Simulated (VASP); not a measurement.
# RbBiO3 (P4/mmm) in VASP: further runs, part 3 of 3

VASP 6.6.1.

### 5 Single point, PBEsol

This run uses another cell than the first one, of 15.98 Å³/atom, 1.069 times its volume.

INCAR

```
SYSTEM = RbBiO3
PREC = Accurate
ENCUT = 520
EDIFF = 1E-6
ISMEAR = -1
SIGMA = 0.02
LREAL = .False.
LASPH = .True.
NELM = 60
ALGO = Normal
ISIF = 2
LWAVE = .False.
LCHARG = .True.
GGA = PS
LELF = .True.
LVHAR = .True.
NBANDS = 29
```

KPOINTS

```
regular mesh
0
Gamma
  6 6 6
  0 0 0
```

POSCAR

```
RbBiO3
1.0
    4.2598220000      0.0000000000      0.0000000000
    0.0000000000      4.2598220000      0.0000000000
    0.0000000000      0.0000000000      4.4018160667
Rb Bi O
1 1 3
Direct
    0.0000000000      0.0000000000      0.0000000000
    0.5000000000      0.5000000000      0.5000000000
    0.5000000000      0.5000000000      0.0000000000
    0.5000000000      0.0000000000      0.5000000000
    0.0000000000      0.5000000000      0.5000000000
```

Potentials or basis: VASP PAW PBE potentials, release 64 (Rb_sv, Bi_d, O).

The run is started by

```
$ cat potpaw_PBE.64/Rb_sv/POTCAR potpaw_PBE.64/Bi_d/POTCAR potpaw_PBE.64/O/POTCAR > POTCAR
$ mpirun -np 1 vasp_std > vasp.out
```

OUTCAR:

```text
SYSTEM = RbBiO3
   PREC = Accurate
   ENCUT = 520
   EDIFF = 1E-6
   ISMEAR = -1
   LREAL = .False.
   LASPH = .True.
   NELM = 60
   ISIF = 2
   GGA = PS

 ion  position               nearest neighbor table
   1  0.000  0.000  0.000-   3 3.01   3 3.01   3 3.01   3 3.01   5 3.06   4 3.06   5 3.06   5 3.06
                             5 3.06   4 3.06   4 3.06   4 3.06   2 3.73   2 3.73   2 3.73   2 3.73
   2  0.500  0.500  0.500-   4 2.13   5 2.13   4 2.13   5 2.13   3 2.20   3 2.20   1 3.73   1 3.73
                             1 3.73   1 3.73   1 3.73   1 3.73   1 3.73   1 3.73
   3  0.500  0.500  0.000-   2 2.20   2 2.20   1 3.01   1 3.01   1 3.01   1 3.01
   4  0.500  0.000  0.500-   2 2.13   2 2.13   1 3.06   1 3.06   1 3.06   1 3.06
   5  0.000  0.500  0.500-   2 2.13   2 2.13   1 3.06   1 3.06   1 3.06   1 3.06

  LATTYP: Found a simple tetragonal cell.
 ALAT       =     4.2598220000
 C/A-ratio  =     1.0333333333

  Lattice vectors:

 A1 = (   4.2598220000,   0.0000000000,   0.0000000000)
 A2 = (   0.0000000000,   4.2598220000,   0.0000000000)
 A3 = (   0.0000000000,   0.0000000000,   4.4018160667)

Analysis of symmetry for initial positions (statically):
[... 180 lines left out ...]

 val. band max:        2.2576769550   @ k =   0.5000   0.3333   0.3333
 cond. band min:       2.2970382230   @ k =   0.3333   0.3333   0.5000
 fundamental gap:      0.0393612680
 Fermi energy:         2.2658758910

 k-point     1 :       0.0000    0.0000    0.0000
  band No.  band energies     occupation
      1     -21.3091      2.00000
      2     -20.0181      2.00000
      3     -19.8951      2.00000
      4     -19.4205      2.00000
      5     -19.4205      2.00000
      6     -19.4106      2.00000
[... 757 lines left out ...]
     28      12.8588      0.00000
     29      13.0448      0.00000

 [... further k-points ...]

------------------------ aborting loop because EDIFF is reached ----------------------------------------

  FORCE on cell =-STRESS in cart. coord.  units (eV):
  Direction    XX          YY          ZZ          XY          YZ          ZX
  --------------------------------------------------------------------------------------
  -------------------------------------------------------------------------------------
  Total       -0.5715019     -0.5715019     -3.3580932      0.0000000      0.0000000      0.0000000
  in kB      -11.4634009    -11.4634009    -67.3578989      0.0000000      0.0000000      0.0000000
  external PRESSURE =     -30.0949002 kB  Pullay stress =       0.0000000 kB

 VOLUME and BASIS-vectors are now :
 -----------------------------------------------------------------------------
  energy-cutoff  :      520.00
  volume of cell :       79.88
      direct lattice vectors                 reciprocal lattice vectors
     4.259822000  0.000000000  0.000000000     0.234751593  0.000000000  0.000000000
     0.000000000  4.259822000  0.000000000     0.000000000  0.234751593  0.000000000
     0.000000000  0.000000000  4.401816067     0.000000000  0.000000000  0.227178961

 POSITION                                       TOTAL-FORCE (eV/Angst)
 -----------------------------------------------------------------------------------
      0.00000      0.00000      0.00000         0.000000      0.000000      0.000000
      2.12991      2.12991      2.20091         0.000000      0.000000      0.000000
      2.12991      2.12991      0.00000         0.000000      0.000000      0.000000
      2.12991      0.00000      2.20091         0.000000      0.000000      0.000000
      0.00000      2.12991      2.20091         0.000000      0.000000      0.000000
 -----------------------------------------------------------------------------------
    total drift:                                0.000000     -0.000000     -0.000000

  FREE ENERGIE OF THE ION-ELECTRON SYSTEM (eV)
  ---------------------------------------------------
  free  energy   TOTEN  =       -26.4390561651 eV

  energy  without entropy=      -26.4359294686  energy(sigma->0) =      -26.43749282
```

OSZICAR:

```text
N       E                     dE             d eps       ncg     rms          rms(c)
DAV:   1     0.435684184920E+03    0.43568E+03   -0.21881E+04  2320   0.163E+03
DAV:   2     0.126596310754E+02   -0.42302E+03   -0.40353E+03  2664   0.435E+02
DAV:   3    -0.288884766969E+02   -0.41548E+02   -0.40925E+02  2732   0.141E+02
DAV:   4    -0.304769883741E+02   -0.15885E+01   -0.15818E+01  3403   0.278E+01
DAV:   5    -0.305279195530E+02   -0.50931E-01   -0.50902E-01  3199   0.414E+00    0.118E+01
DAV:   6    -0.265187796755E+02    0.40091E+01   -0.14844E+01  3211   0.466E+01    0.546E+00
DAV:   7    -0.264946155260E+02    0.24164E-01   -0.14251E+00  2639   0.701E+00    0.298E+00
DAV:   8    -0.264782624345E+02    0.16353E-01   -0.34486E-01  3028   0.368E+00    0.179E+00
DAV:   9    -0.264410617564E+02    0.37201E-01   -0.15279E-01  2867   0.229E+00    0.433E-01
DAV:  10    -0.264388049951E+02    0.22568E-02   -0.28240E-02  3205   0.106E+00    0.155E-01
DAV:  11    -0.264389689720E+02   -0.16398E-03   -0.18738E-03  2789   0.285E-01    0.700E-02
DAV:  12    -0.264390577932E+02   -0.88821E-04   -0.21928E-04  3305   0.134E-01    0.175E-02
DAV:  13    -0.264390560582E+02    0.17349E-05   -0.28060E-05  3375   0.498E-02    0.386E-03
DAV:  14    -0.264390561651E+02   -0.10686E-06   -0.21993E-06  2410   0.101E-02
   1 F= -.26439056E+02 E0= -.26437493E+02  d E =-.312670E-02
```

stdout:

```text
POSCAR found type information on POSCAR RbBiO
 POSCAR found :  3 types and       5 ions
 scaLAPACK will be used
 -----------------------------------------------------------------------------
|                                                                             |
|                                                                             |
|     You enforced a specific xc type in the INCAR file but a different       |
|     I HOPE YOU KNOW WHAT YOU ARE DOING!                                     |
|                                                                             |
 -----------------------------------------------------------------------------

 LDA part: xc-table for (Slater+PW92), standard interpolation
 POSCAR, INCAR and KPOINTS ok, starting setup
 FFT: planning ... GRIDC
 FFT: planning ... GRID_SOFT
 FFT: planning ... GRID
 WAVECAR not read
 entering main loop
```

Run time: 44 s. Hardware: 1 thread of Intel Xeon 6975P-C (Granite Rapids), shared host; peak memory 0.23 GiB.

Results:

```
Free energy            : -26.4391 eV
Pressure               : -3.0 GPa
Band gap on the k mesh : zero (band 21 reaches 2.41 eV, above the bottom of band 22 at 1.77 eV)
```

Caveat: the PAW data sets were made with another functional, which shifts forces and pressure a little; spin-orbit coupling is left out, which moves the levels of the heavy elements.

### 6 Single point, PBEsol

This run uses another cell than the first one, of 16.23 Å³/atom, 1.086 times its volume.

INCAR

```
SYSTEM = RbBiO3
  PREC = Accurate
  ENCUT = 520
  EDIFF = 1E-6
  ISMEAR = -1
  SIGMA = 0.02
  LREAL = .FALSE.
  LASPH = .TRUE.
  NELM = 100
  ALGO = Normal
  ISIF = 2
  LWAVE = .FALSE.
  LCHARG = .FALSE.
  GGA = PS
  NBANDS = 29
```

KPOINTS

```
Automatic mesh
0
G
  6 6 6
  0 0 0
```

Changes to POSCAR since step 5:

```diff
@@ -4,3 +4,3 @@
     0.0000000000      4.2598220000      0.0000000000
-    0.0000000000      0.0000000000      4.4018160667
+    0.0000000000      0.0000000000      4.4728131000
 Rb Bi O
```

Potentials or basis: VASP PAW PBE potentials, release 64 (Rb_sv, Bi_d, O).

The run is started by

```
$ cat potpaw_PBE.64/Rb_sv/POTCAR potpaw_PBE.64/Bi_d/POTCAR potpaw_PBE.64/O/POTCAR > POTCAR
$ mpirun -np 1 vasp_std > vasp.out
```

Run time: 45 s. Hardware: 1 thread of Intel Xeon 6975P-C (Granite Rapids), shared host; peak memory 0.23 GiB.

Results (log left out):

```yaml
Free_energy: -26.3760 eV
Pressure: -4.2 GPa
Band_gap_on_the_k_mesh: zero (band 21 reaches 2.30 eV, above the bottom of band 22 at 1.71 eV)
```

Stress tensor (GPa, compression positive):
```
-1.62  0.00  0.00
 0.00 -1.62  0.00
 0.00  0.00 -9.24
```

Levels at points of the mesh, in eV from the Fermi level:
```csv
k point,band 19,band 20,band 21,band 22,band 23,band 24
"(0.00, 0.00, 0.00)",-0.75,-0.65,-0.41,-0.41,6.85,7.63
"(0.50, 0.00, 0.00)",-0.87,-0.83,-0.67,1.58,7.03,8.60
"(0.50, 0.50, 0.00)",-0.75,-0.75,0.07,3.35,6.33,6.33
"(0.00, 0.00, 0.50)",-0.90,-0.47,-0.47,1.17,6.56,8.77
"(0.50, 0.00, 0.50)",-1.03,-0.79,0.09,3.04,5.75,6.52
"(0.50, 0.50, 0.50)",0.09,0.14,0.14,4.30,4.63,4.95
```

Caveat: the PAW data sets were made with another functional, which shifts forces and pressure a little; spin-orbit coupling is left out, which moves the levels of the heavy elements.

### 7 The runs side by side

| cell | gap on the mesh (eV) | pressure (GPa) |
| --- | --- | --- |
| a = 4.260, b = 4.260, c = 4.118 Å, 5 atoms | none | 4.0 |
| a = 4.260, b = 4.260, c = 4.189 Å, 5 atoms | none | 1.9 |
| a = 4.260, b = 4.260, c = 4.331 Å, 5 atoms | none | -1.6 |
| a = 4.260, b = 4.260, c = 4.402 Å, 5 atoms | none | -3.0 |
| a = 4.260, b = 4.260, c = 4.473 Å, 5 atoms | none | -4.2 |

Alike in all rows: task single point; level PBEsol; potentials or basis VASP PAW PBE potentials, release 64 (Rb_sv, Bi_d, O); no spin polarisation; k mesh 6 × 6 × 6; cutoff (eV) 520; smearing fermi-dirac 0.02 eV.

Caveats: the PAW data sets were made with another functional, which shifts forces and pressure a little; spin-orbit coupling is left out, which moves the levels of the heavy elements.

Total energies depend on the potentials used, so only differences within one code and one set of settings carry meaning.
